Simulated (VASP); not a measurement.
# HC32 (a cell with a defect) in VASP: further runs

HC32 (a cell with a defect) is run at these levels: PBE; tasks: single point.

Program: VASP 6.6.1. These are calculated values, not measurements. Logs are shortened: lines on timing, memory, paths and dates and some standing lists are left out, and cuts for length are marked.

### Step 1. The cell of the first run

The cell holds a defect, 33 atoms: a = 6.186 Å, b = 6.186 Å, c = 6.186 Å, α = 109.47°, β = 109.47°, γ = 109.47°.

### Step 2. Single point, PBE

File INCAR:

```
PREC = Accurate
ENCUT = 520
EDIFF = 1E-6
ISMEAR = 0
SIGMA = 0.01
LREAL = Auto
LASPH = True
NELM = 120
ALGO = Normal
ISIF = 2
LWAVE = False
LCHARG = False
GGA = PE
NELECT = 130.0
NBANDS = 86
GGA_COMPAT = False
```

File KPOINTS:

```
Automatic mesh
0
Gamma
  1 1 1
  0.25 0.25 0.25
```

File POSCAR:

```
HC32
1.0
   -3.5716218700      3.5716218700      3.5716218700
    3.5716218700     -3.5716218700      3.5716218700
    3.5716218700      3.5716218700     -3.5716218700
C H
32 1
Direct
    0.0000000000      0.0000000000      0.0000000000
    0.0000000000      0.2500000000      0.7500000000
    0.0000000000      0.5000000000      0.5000000000
    0.0000000000      0.7500000000      0.2500000000
    0.2500000000      0.0000000000      0.7500000000
    0.2500000000      0.2500000000      0.5000000000
    0.2051464300      0.4551464300      0.2051464300
    0.2500000000      0.7500000000      0.0000000000
    0.5000000000      0.0000000000      0.5000000000
    0.5000000000      0.2500000000      0.2500000000
    0.5000000000      0.5000000000      0.0000000000
    0.5000000000      0.7500000000      0.7500000000
    0.7500000000      0.0000000000      0.2500000000
    0.7500000000      0.2500000000      0.0000000000
    0.7500000000      0.5000000000      0.7500000000
    0.7500000000      0.7500000000      0.5000000000
    0.0000000000      0.0000000000      0.7500000000
    0.0000000000      0.2500000000      0.5000000000
    0.0000000000      0.5000000000      0.2500000000
    0.0000000000      0.7500000000      0.0000000000
    0.2500000000      0.0000000000      0.5000000000
    0.2500000000      0.2500000000      0.2500000000
    0.2500000000      0.5000000000      0.0000000000
    0.2500000000      0.7500000000      0.7500000000
    0.5000000000      0.0000000000      0.2500000000
    0.5000000000      0.2500000000      0.0000000000
    0.5000000000      0.5000000000      0.7500000000
    0.5448535700      0.7948535700      0.5448535700
    0.7500000000      0.0000000000      0.0000000000
    0.7500000000      0.2500000000      0.7500000000
    0.7500000000      0.5000000000      0.5000000000
    0.7500000000      0.7500000000      0.2500000000
    0.3922890000      0.5965570000      0.3861540000
```

Potentials or basis: VASP PAW PBE potentials, release 64 (C, H).

Launch:

```bash
$ cat potpaw_PBE.64/C/POTCAR potpaw_PBE.64/H/POTCAR > POTCAR
$ mpirun -np 1 vasp_std > vasp.out
```

OUTCAR:

```text
PREC = Accurate
   ENCUT = 520
   EDIFF = 1E-6
   ISMEAR = 0
   LREAL = Auto
   LASPH = True
   NELM = 120
   ISIF = 2
   GGA = PE
   NELECT = 130.0

 ion  position               nearest neighbor table
   1  0.000  0.000  0.000-  17 1.55  20 1.55  22 1.55  29 1.55
   2  0.000  0.250  0.750-  17 1.55  18 1.55  23 1.55  30 1.55
   3  0.000  0.500  0.500-  18 1.55  19 1.55  24 1.55  31 1.55
   4  0.000  0.750  0.250-  19 1.55  20 1.55  21 1.55  32 1.55
   5  0.250  0.000  0.750-  17 1.55  21 1.55  24 1.55  26 1.55
   6  0.250  0.250  0.500-  18 1.55  21 1.55  22 1.55  27 1.55
[... 24 lines left out ...]
  31  0.750  0.500  0.500-   3 1.55  10 1.55  15 1.55  16 1.55
  32  0.750  0.750  0.250-   4 1.55  11 1.55  13 1.55  16 1.55
  33  0.392  0.597  0.386-   7 1.08  28 1.08

  LATTYP: Found a body centered cubic cell.
 ALAT       =     7.1432437400

  Lattice vectors:

 A1 = (  -3.5716218700,   3.5716218700,   3.5716218700)
 A2 = (   3.5716218700,  -3.5716218700,   3.5716218700)
 A3 = (   3.5716218700,   3.5716218700,  -3.5716218700)

Analysis of symmetry for initial positions (statically):
=====================================================================
 Subroutine PRICEL returns:
 Original cell was already a primitive cell.

 Routine SETGRP: Setting up the symmetry group for a
 body centered cubic supercell.

 Subroutine GETGRP returns: Found  1 space group operations
 (whereof  1 operations were pure point group operations)
 out of a pool of 48 trial point group operations.

The static configuration has the point symmetry C_1 .

Analysis of symmetry for dynamics (positions and initial velocities):
=====================================================================
 Subroutine PRICEL returns:
 Original cell was already a primitive cell.

 Routine SETGRP: Setting up the symmetry group for a
 body centered cubic supercell.

 Subroutine GETGRP returns: Found  1 space group operations
 (whereof  1 operations were pure point group operations)
 out of a pool of 48 trial point group operations.

The dynamic configuration has the point symmetry C_1 .

 Subroutine INISYM returns: Found  1 space group operations
 (whereof  1 operations are pure point group operations),
 and found     1 'primitive' translations

----------------------------------------------------------------------------------------

                                     Primitive cell

  volume of cell :     182.2453

  direct lattice vectors                    reciprocal lattice vectors
    -3.571621870  3.571621870  3.571621870     0.000000000  0.139992423  0.139992423
     3.571621870 -3.571621870  3.571621870     0.139992423  0.000000000  0.139992423
     3.571621870  3.571621870 -3.571621870     0.139992423  0.139992423  0.000000000

  length of vectors
     6.186230544  6.186230544  6.186230544     0.197979183  0.197979183  0.197979183

  position of ions in fractional coordinates (direct lattice)
     0.000000000  0.000000000  0.000000000
     0.000000000  0.250000000  0.750000000
     0.000000000  0.500000000  0.500000000
     0.000000000  0.750000000  0.250000000
     0.250000000  0.000000000  0.750000000
     0.250000000  0.250000000  0.500000000
[... 25 lines left out ...]
     0.750000000  0.750000000  0.250000000
     0.392289000  0.596557000  0.386154000

  ion indices of the primitive-cell ions
   primitive index   ion index
                 1           1
                 2           2
                 3           3
                 4           4
                 5           5
                 6           6
[... 25 lines left out ...]
                32          32
                33          33

----------------------------------------------------------------------------------------

 KPOINTS: Automatic mesh

Automatic generation of k-mesh.
 Grid dimensions read from file:
 generate k-points for:    1    1    1

 Generating k-lattice:

  Cartesian coordinates                     Fractional coordinates (reciprocal lattice)
     0.000000000  0.139992423  0.139992423     1.000000000  0.000000000  0.000000000
     0.139992423  0.000000000  0.139992423     0.000000000  1.000000000  0.000000000
     0.139992423  0.139992423  0.000000000     0.000000000  0.000000000  1.000000000

  Length of vectors
     0.197979183  0.197979183  0.197979183

  Shift w.r.t. Gamma in fractional coordinates (k-lattice)
     0.250000000  0.250000000  0.250000000

 Subroutine IBZKPT returns following result:
 ===========================================

 Found      1 irreducible k-points:

 Following reciprocal coordinates:
            Coordinates               Weight
  0.250000  0.250000  0.250000      2.000000
   k-points           NKPTS =      1   k-points in BZ     NKDIM =      1   number of bands    NBANDS=     86
   number of dos      NEDOS =    301   number of ions     NIONS =     33
   total plane-waves  NPLWV = 110592
   dimension x,y,z NGX =    48 NGY =   48 NGZ =   48
   dimension x,y,z NGXF=    96 NGYF=   96 NGZF=   96
   ions per type =              32   1
   NGX,Y,Z   is equivalent  to a cutoff of  12.90, 12.90, 12.90 a.u.
   NGXF,Y,Z  is equivalent  to a cutoff of  25.80, 25.80, 25.80 a.u.
 SYSTEM =  unknown system
   PREC   = accura    normal or accurate (medium, high low for compatibility)
   ISTART =      0    job   : 0-new  1-cont  2-samecut
   ICHARG =      2    charge: 1-file 2-atom 10-const
   ISPIN  =      1    spin polarized calculation?
   LNONCOLLINEAR =      F non collinear calculations
   LSORBIT =      F    spin-orbit coupling
   LASPH  =      T    aspherical Exc in radial PAW
   ENCUT  =  520.0 eV  38.22 Ry    6.18 a.u.  11.50 11.50 11.50*2*pi/ulx,y,z
   NELM   =    120;   NELMIN=  2; NELMDL= -5     # of ELM steps
   EDIFF  = 0.1E-05   stopping-criterion for ELM
   LREAL  =      T    real-space projection
   EDIFFG = 0.1E-04   stopping-criterion for IOM
   NSW    =      0    number of steps for IOM
   IBRION =     -1    ionic relax: 0-MD 1-quasi-New 2-CG
   NFREE  =      0    steps in history (QN), initial steepest desc. (CG)
   ISIF   =      2    stress and relaxation
   ISYM   =      2    0-nonsym 1-usesym 2-fastsym
   POTIM  = 0.5000    time-step for ionic-motion
   TEBEG  =    0.0;   TEEND  =   0.0 temperature during run
   PSTRESS=    0.0 pullay stress
   NELECT =     130.0000    total number of electrons
   NUPDOWN=      -1.0000    fix difference up-down
   EMIN   =  10.00;   EMAX   =-10.00  energy-range for DOS
   EFERMI =   0.00;   METHOD = LEGACY
   ISMEAR =     0;   SIGMA  =   0.01  broadening in eV -4-tet -1-fermi 0-gaus
   EFERMI_NEDOS =   21; number of points for ismear=-14 and -15
   IALGO  =     38    algorithm
   IMIX   =      4    mixing-type and parameters
     AMIX     =   0.40;   BMIX     =  1.00
     AMIX_MAG =   1.60;   BMIX_MAG =  1.00
  volume/ion in A,a.u.               =       5.52        37.27
  Fermi-wavevector in a.u.,A,eV,Ry     =   1.462751  2.764199 29.111586  2.139641
  Thomas-Fermi vector in A             =   2.578928
   LORBIT       =      0    0 simple, 1 ext, 2 COOP (PROOUT), +10 PAW based schemes
   GGA     = PE    functional components
   LHFCALC =     F    Hartree Fock is set to
   AEXX    =    0.0000 exact exchange contribution
   IVDW    =     0    specifies the selected vdW correction
   LEPSILON=     F    determine dielectric tensor
   LRPA    =     F    only Hartree local field effects (RPA)
 non-spin polarized calculation
 Gauss-broadening in eV      SIGMA  =   0.01
  energy-cutoff  :      520.00
  volume of cell :      182.25
 maximum number of plane-waves:      4904
 NGX is ok and might be reduce to    48
   NGX = 23   NGY = 23   NGZ = 23

 number of electron     130.0000030 magnetization

 Free energy of the ion-electron system (eV)
  ---------------------------------------------------
  ext. energy  EPLUGINS =         0.00000000
  ---------------------------------------------------
  free energy    TOTEN  =      -274.33010118 eV

  energy without entropy =     -274.33010118  energy(sigma->0) =     -274.33010118

 E-fermi :  13.1090     XC(G=0): -13.2964

 val. band max:       13.0475858765   @ k =   0.2500   0.2500   0.2500
 cond. band min:      15.4495365336   @ k =   0.2500   0.2500   0.2500
 fundamental gap:      2.4019506571
 Fermi energy:        13.1089895205

 k-point     1 :       0.2500    0.2500    0.2500
  band No.  band energies     occupation
      1     -10.1799      2.00000
      2     -10.1420      2.00000
      3     -10.1215      2.00000
      4     -10.0806      2.00000
      5      -6.0753      2.00000
      6      -5.9209      2.00000
[... 69 lines left out ...]
     76      16.0457      0.00000
     77      16.8836      0.00000
 [bands above 77 left out]

------------------------ aborting loop because EDIFF is reached ----------------------------------------

  FORCE on cell =-STRESS in cart. coord.  units (eV):
  Direction    XX          YY          ZZ          XY          YZ          ZX
  --------------------------------------------------------------------------------------
  -------------------------------------------------------------------------------------
  Total       29.0455889     28.8833668     29.1051059     12.2549962     12.2718684     12.3029126
  in kB      255.3491146    253.9229682    255.8723479    107.7376131    107.8859421    108.1588622
  external PRESSURE =     255.0481436 kB  Pullay stress =       0.0000000 kB

 VOLUME and BASIS-vectors are now :
 -----------------------------------------------------------------------------
  energy-cutoff  :      520.00
  volume of cell :      182.25
      direct lattice vectors                 reciprocal lattice vectors
    -3.571621870  3.571621870  3.571621870     0.000000000  0.139992423  0.139992423
     3.571621870 -3.571621870  3.571621870     0.139992423  0.000000000  0.139992423
     3.571621870  3.571621870 -3.571621870     0.139992423  0.139992423  0.000000000

 POSITION                                       TOTAL-FORCE (eV/Angst)
 -----------------------------------------------------------------------------------
      0.00000      0.00000      0.00000        -0.501277      0.733813     -0.503670
      3.57162      1.78581     -1.78581        -0.390985     -0.405855      0.620243
      3.57162      0.00000      0.00000        -0.005311      0.009714      0.195944
      3.57162     -1.78581      1.78581        -0.004864      0.199741      0.032820
      1.78581      3.57162     -1.78581         0.404193      0.343240      0.341238
      1.78581      1.78581      0.00000         0.083143     -0.027143      0.183643
[... 25 lines left out ...]
      0.89291      0.89291      4.46453         0.033278     -0.076941     -0.204677
      2.10876      0.64963      2.15259         0.425728     -0.666494      0.279281
 -----------------------------------------------------------------------------------
    total drift:                                0.000147     -0.000409      0.000026

  FREE ENERGIE OF THE ION-ELECTRON SYSTEM (eV)
  ---------------------------------------------------
  free  energy   TOTEN  =      -274.3301011833 eV

  energy  without entropy=     -274.3301011833  energy(sigma->0) =     -274.33010118
```

Wall time 77 s (1 thread of Intel Xeon 8259CL, shared host); peak memory 0.3 GiB.

Results:

| Property | Result |
| --- | --- |
| Free energy | -274.3301 eV |
| Largest force | 6.071 eV/Å |

Forces on the atoms (eV/Å):
```
C   -0.501  0.734 -0.504
C   -0.391 -0.406  0.620
C   -0.005  0.010  0.196
C   -0.005  0.200  0.033
C    0.404  0.343  0.341
C    0.083 -0.027  0.184
C   -3.498 -3.543 -3.474
C    0.041  0.201 -0.011
C    0.606  0.810  0.616
C    0.176 -0.022  0.078
C    0.194  0.013 -0.009
C    1.324  1.279  1.245
C    0.333  0.335  0.401
C    0.601 -0.388 -0.376
C    0.283  0.383  0.283
C    1.306  1.401  1.459
C   -0.706  0.467  0.482
C   -0.305 -0.307 -0.390
C   -0.943 -0.763 -0.801
C   -0.358 -0.408 -0.357
C   -0.198 -0.005 -0.013
C   -1.672 -1.411 -1.686
C   -0.897 -0.871 -1.012
C   -0.206 -0.069  0.030
C   -0.010 -0.004 -0.198
C   -0.387 -0.299 -0.296
C   -0.035 -0.179  0.013
C    3.472  3.559  3.454
C    0.467  0.450 -0.688
C    0.352 -0.564  0.350
C    0.013 -0.173 -0.046
C    0.033 -0.077 -0.205
H    0.426 -0.666  0.279
```

Caveat: the k points lie up to 1.24 Å⁻¹ apart, too coarse for converged energies, forces and pressures; the cell carries a net charge on a neutralising background, which shifts energy and pressure; the cell is charged against a uniform background, so pressure and absolute levels hang on convention.

[end of part 1 of 2]
